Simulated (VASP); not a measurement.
# HfHBr (P-3m1) in VASP: single point with PBEsol

Aim: the single point of HfHBr with PBEsol.

Everything below comes from runs of VASP 6.6.1. Logs are shortened: lines on timing, memory, paths and dates and some standing lists are left out, and cuts for length are marked.

## 1. The cell of the first run

Symmetry: P-3m1, No. 164, trigonal system. Conventional cell: a = 3.604 Å, b = 3.604 Å, c = 10.069 Å, α = 90.00°, β = 90.00°, γ = 120.00°. Within 2.5 Å of Hf (site symmetry 3m) lie 4 H at 1.87 to 2.10 Å. H (site symmetry 3m) has 4 Hf at 1.87 to 2.10 Å and 1 Br at 2.57 Å and 3 H at 2.62 Å within 2.7 Å. Br (site symmetry 3m) has 1 H at 2.57 Å and 3 Hf at 3.09 Å within 3.4 Å.

## 2. Single point, PBEsol (Zr replaced by Hf, lengths x 1.000, strained)

Input file INCAR:

```
SYSTEM = HfHBr
PREC     = Accurate       ! precision mode
ENCUT    = 520            ! plane-wave cutoff, eV
EDIFF    = 1E-7           ! SCF threshold, eV
ISMEAR   = 0              ! smearing method
SIGMA    = 0.1            ! smearing width, eV
LREAL    = .False.        ! projectors in reciprocal space
LASPH    = .True.         ! aspherical terms in the spheres
NELM     = 60             ! most SCF steps
ALGO     = Fast           ! electronic algorithm
ISIF     = 2              ! what is computed and relaxed
LWAVE    = .False.        ! write WAVECAR
LCHARG   = .True.         ! write CHGCAR
GGA      = PS             ! functional
LELF     = .True.         ! ELF
LVHAR    = .True.       
NBANDS   = 27             ! bands
```

Input file KPOINTS:

```
Automatic mesh
0
Gamma
  12 12 4
  0 0 0
```

Input file POSCAR:

```
HfHBr
1.0
    3.6044055935      0.0000000000      0.0000000000
   -1.8022027968      3.1215068095      0.0000000000
    0.0000000000      0.0000000000     10.0694752755
Hf H Br
2 2 2
Direct
    0.3333333333      0.6666666667      0.6070911953
    0.6666666667      0.3333333333      0.3929088047
    0.3333333333      0.6666666667      0.4211115076
    0.6666666667      0.3333333333      0.5788884924
    0.3333333333      0.6666666667      0.1657290394
    0.6666666667      0.3333333333      0.8342709606
```

Potentials or basis: VASP PAW PBE potentials, release 64 (Hf_pv, H, Br).

The run is started by

```sh
$ cat potpaw_PBE.64/Hf_pv/POTCAR potpaw_PBE.64/H/POTCAR potpaw_PBE.64/Br/POTCAR > POTCAR
$ mpirun -np 1 vasp_std > vasp.out
```

OUTCAR:

```text
SYSTEM = HfHBr
   PREC = Accurate
   ENCUT = 520
   EDIFF = 1E-7
   ISMEAR = 0
   LREAL = .False.
   LASPH = .True.
   NELM = 60
   ISIF = 2
   GGA = PS

 ion  position               nearest neighbor table
   1  0.333  0.667  0.607-   3 1.87   4 2.10   4 2.10   4 2.10   2 3.00   2 3.00   2 3.00   6 3.09
                             6 3.09   6 3.09
   2  0.667  0.333  0.393-   4 1.87   3 2.10   3 2.10   3 2.10   1 3.00   1 3.00   1 3.00   5 3.09
                             5 3.09   5 3.09
   3  0.333  0.667  0.421-   1 1.87   2 2.10   2 2.10   2 2.10
   4  0.667  0.333  0.579-   2 1.87   1 2.10   1 2.10   1 2.10
   5  0.333  0.667  0.166-   2 3.09   2 3.09   2 3.09
   6  0.667  0.333  0.834-   1 3.09   1 3.09   1 3.09

  LATTYP: Found a hexagonal cell.
 ALAT       =     3.6044055935
 C/A-ratio  =     2.7936576543

  Lattice vectors:

 A1 = (   3.6044055935,   0.0000000000,   0.0000000000)
 A2 = (  -1.8022027968,   3.1215068095,   0.0000000000)
 A3 = (   0.0000000000,   0.0000000000,  10.0694752755)

Analysis of symmetry for initial positions (statically):
=====================================================================
 Subroutine PRICEL returns:
 Original cell was already a primitive cell.

 Routine SETGRP: Setting up the symmetry group for a
 hexagonal supercell.

 Subroutine GETGRP returns: Found 12 space group operations
 (whereof 12 operations were pure point group operations)
 out of a pool of 24 trial point group operations.

The static configuration has the point symmetry D_3d.

Analysis of symmetry for dynamics (positions and initial velocities):
=====================================================================
 Subroutine PRICEL returns:
 Original cell was already a primitive cell.

 Routine SETGRP: Setting up the symmetry group for a
 hexagonal supercell.

 Subroutine GETGRP returns: Found 12 space group operations
 (whereof 12 operations were pure point group operations)
 out of a pool of 24 trial point group operations.

The dynamic configuration has the point symmetry D_3d.

 Subroutine INISYM returns: Found 12 space group operations
 (whereof 12 operations are pure point group operations),
 and found     1 'primitive' translations

----------------------------------------------------------------------------------------

                                     Primitive cell

  volume of cell :     113.2934

[... 99 lines left out ...]
   NSW    =      0    number of steps for IOM
   IBRION =     -1    ionic relax: 0-MD 1-quasi-New 2-CG
   NFREE  =      0    steps in history (QN), initial steepest desc. (CG)
   ISIF   =      2    stress and relaxation
   ISYM   =      2    0-nonsym 1-usesym 2-fastsym
   POTIM  = 0.5000    time-step for ionic-motion
   TEBEG  =    0.0;   TEEND  =   0.0 temperature during run
   PSTRESS=    0.0 pullay stress
   NELECT =      36.0000    total number of electrons
   NUPDOWN=      -1.0000    fix difference up-down
   EMIN   =  10.00;   EMAX   =-10.00  energy-range for DOS
   EFERMI =   0.00;   METHOD = LEGACY
   ISMEAR =     0;   SIGMA  =   0.10  broadening in eV -4-tet -1-fermi 0-gaus
   EFERMI_NEDOS =   21; number of points for ismear=-14 and -15
   IALGO  =     68    algorithm
   IMIX   =      4    mixing-type and parameters
     AMIX     =   0.40;   BMIX     =  1.00
     AMIX_MAG =   1.60;   BMIX_MAG =  1.00
  volume/ion in A,a.u.               =      18.88       127.42
  Fermi-wavevector in a.u.,A,eV,Ry     =   1.117139  2.111088 16.980080  1.248001
  Thomas-Fermi vector in A             =   2.253760
   LORBIT       =      0    0 simple, 1 ext, 2 COOP (PROOUT), +10 PAW based schemes
   GGA     = PS    functional components
   LHFCALC =     F    Hartree Fock is set to
   AEXX    =    0.0000 exact exchange contribution
   IVDW    =     0    specifies the selected vdW correction
   LEPSILON=     F    determine dielectric tensor
   LRPA    =     F    only Hartree local field effects (RPA)
 non-spin polarized calculation
 RMM-DIIS sequential band-by-band and
 Gauss-broadening in eV      SIGMA  =   0.10
  energy-cutoff  :      520.00
  volume of cell :      113.29
 maximum number of plane-waves:      3080
 NGX is ok and might be reduce to    28
   NGX = 13   NGY = 13   NGZ = 37

 number of electron      36.0000001 magnetization

 Free energy of the ion-electron system (eV)
  ---------------------------------------------------
  ext. energy  EPLUGINS =         0.00000000
  ---------------------------------------------------
  free energy    TOTEN  =       -34.33884660 eV

  energy without entropy =      -34.30745841  energy(sigma->0) =      -34.32315250

 E-fermi :   3.0988     XC(G=0):  -9.7344

 val. band max:        3.0860962913   @ k =   0.3333   0.1667   0.2500
 cond. band min:       3.1024947620   @ k =   0.3333   0.1667   0.5000
 fundamental gap:      0.0163984707
 Fermi energy:         3.0987733237

 k-point     1 :       0.0000    0.0000    0.0000
  band No.  band energies     occupation
      1     -28.5547      2.00000
      2     -28.1725      2.00000
      3     -28.1725      2.00000
      4     -28.0408      2.00000
      5     -28.0000      2.00000
      6     -28.0000      2.00000
[... 709 lines left out ...]
     26       7.2170      0.00000
     27       8.5180      0.00000

 [... further k-points ...]

------------------------ aborting loop because EDIFF is reached ----------------------------------------

  FORCE on cell =-STRESS in cart. coord.  units (eV):
  Direction    XX          YY          ZZ          XY          YZ          ZX
  --------------------------------------------------------------------------------------
  -------------------------------------------------------------------------------------
  Total       -3.3500434     -3.3500434     -5.4950713      0.0000000      0.0000000      0.0000000
  in kB      -47.3757647    -47.3757647    -77.7103978      0.0000000      0.0000000      0.0000000
  external PRESSURE =     -57.4873091 kB  Pullay stress =       0.0000000 kB

 VOLUME and BASIS-vectors are now :
 -----------------------------------------------------------------------------
  energy-cutoff  :      520.00
  volume of cell :      113.29
      direct lattice vectors                 reciprocal lattice vectors
     3.604405594  0.000000000  0.000000000     0.277438256  0.160179052  0.000000000
    -1.802202797  3.121506810  0.000000000     0.000000000  0.320358103  0.000000000
     0.000000000  0.000000000 10.069475276     0.000000000  0.000000000  0.099310041

 POSITION                                       TOTAL-FORCE (eV/Angst)
 -----------------------------------------------------------------------------------
     -0.00000      2.08100      6.11309        -0.000000     -0.000000      2.736156
      1.80220      1.04050      3.95639         0.000000      0.000000     -2.736156
     -0.00000      2.08100      4.24037         0.000000     -0.000000     -0.026278
      1.80220      1.04050      5.82910         0.000000      0.000000      0.026278
     -0.00000      2.08100      1.66880         0.000000      0.000000      1.695577
      1.80220      1.04050      8.40067        -0.000000     -0.000000     -1.695577
 -----------------------------------------------------------------------------------
    total drift:                                0.000000     -0.000000     -0.000000

  FREE ENERGIE OF THE ION-ELECTRON SYSTEM (eV)
  ---------------------------------------------------
  free  energy   TOTEN  =       -34.3388465998 eV

  energy  without entropy=      -34.3074584060  energy(sigma->0) =      -34.32315250
```

OSZICAR:

```text
N       E                     dE             d eps       ncg     rms          rms(c)
DAV:   1     0.170213704486E+03    0.17021E+03   -0.18143E+04  3806   0.120E+03
DAV:   2    -0.239530372457E+02   -0.19417E+03   -0.18685E+03  4521   0.277E+02
DAV:   3    -0.365516452118E+02   -0.12599E+02   -0.12377E+02  4728   0.551E+01
DAV:   4    -0.367732635004E+02   -0.22162E+00   -0.22064E+00  4810   0.816E+00
DAV:   5    -0.367769684976E+02   -0.37050E-02   -0.37028E-02  4744   0.102E+00    0.610E+01
RMM:   6    -0.347405676669E+02    0.20364E+01   -0.26597E+00  3881   0.619E+00    0.371E+01
RMM:   7    -0.344706249024E+02    0.26994E+00   -0.53783E+00  5138   0.821E+00    0.508E+00
RMM:   8    -0.343380578368E+02    0.13257E+00   -0.67254E-01  3878   0.350E+00    0.136E+00
RMM:   9    -0.343385906380E+02   -0.53280E-03   -0.36737E-02  4930   0.973E-01    0.438E-01
RMM:  10    -0.343388160866E+02   -0.22545E-03   -0.70494E-03  5312   0.394E-01    0.211E-01
RMM:  11    -0.343388889220E+02   -0.72835E-04   -0.18906E-03  4661   0.178E-01    0.106E-01
RMM:  12    -0.343388401796E+02    0.48742E-04   -0.35710E-04  5134   0.847E-02    0.307E-02
RMM:  13    -0.343388460482E+02   -0.58685E-05   -0.66490E-05  5535   0.358E-02    0.146E-02
RMM:  14    -0.343388465375E+02   -0.48939E-06   -0.79562E-06  5511   0.135E-02    0.834E-03
RMM:  15    -0.343388465363E+02    0.12387E-08   -0.32952E-06  4829   0.782E-03    0.337E-03
RMM:  16    -0.343388465998E+02   -0.63542E-07   -0.59982E-07  4317   0.341E-03
   1 F= -.34338847E+02 E0= -.34323153E+02  d E =-.313882E-01
```

stdout:

```text
POSCAR found type information on POSCAR HfH Br
 POSCAR found :  3 types and       6 ions
 scaLAPACK will be used
 -----------------------------------------------------------------------------
|                                                                             |
|                                                                             |
|     You enforced a specific xc type in the INCAR file but a different       |
|     I HOPE YOU KNOW WHAT YOU ARE DOING!                                     |
|                                                                             |
 -----------------------------------------------------------------------------

 LDA part: xc-table for (Slater+PW92), standard interpolation
 POSCAR, INCAR and KPOINTS ok, starting setup
 FFT: planning ... GRIDC
 FFT: planning ... GRID_SOFT
 FFT: planning ... GRID
 WAVECAR not read
 entering main loop
```

Wall time 8.4 min (1 thread of Oxide Virtual Turin-like, shared host); peak memory 0.34 GiB.

What came out:

```
Free energy            : -34.3388 eV
Pressure               : -5.7 GPa
Largest force          : 2.736 eV/Å
Band gap on the k mesh : zero (bands 18 and 19 overlap by 0.55 eV)
```

Forces in eV/Å, atoms in the order of the input:
```
Hf   0.000  0.000  2.736
Hf   0.000  0.000 -2.736
H    0.000  0.000 -0.026
H    0.000  0.000  0.026
Br   0.000  0.000  1.696
Br   0.000  0.000 -1.696
```

Stress tensor (GPa, compression positive):
```
-4.74  0.00  0.00
 0.00 -4.74  0.00
 0.00  0.00 -7.77
```

Caveat: the cell differs from its parent crystal (Zr replaced by Hf, lengths x 1.000, strained); the cell stands under tension; the PAW data sets were made with another functional, which shifts forces and pressure a little; spin-orbit coupling is left out, which moves the levels of the heavy elements; this functional lacks dispersion, which binds layers or chains, so the pressure and a relaxed spacing across them are unreliable.
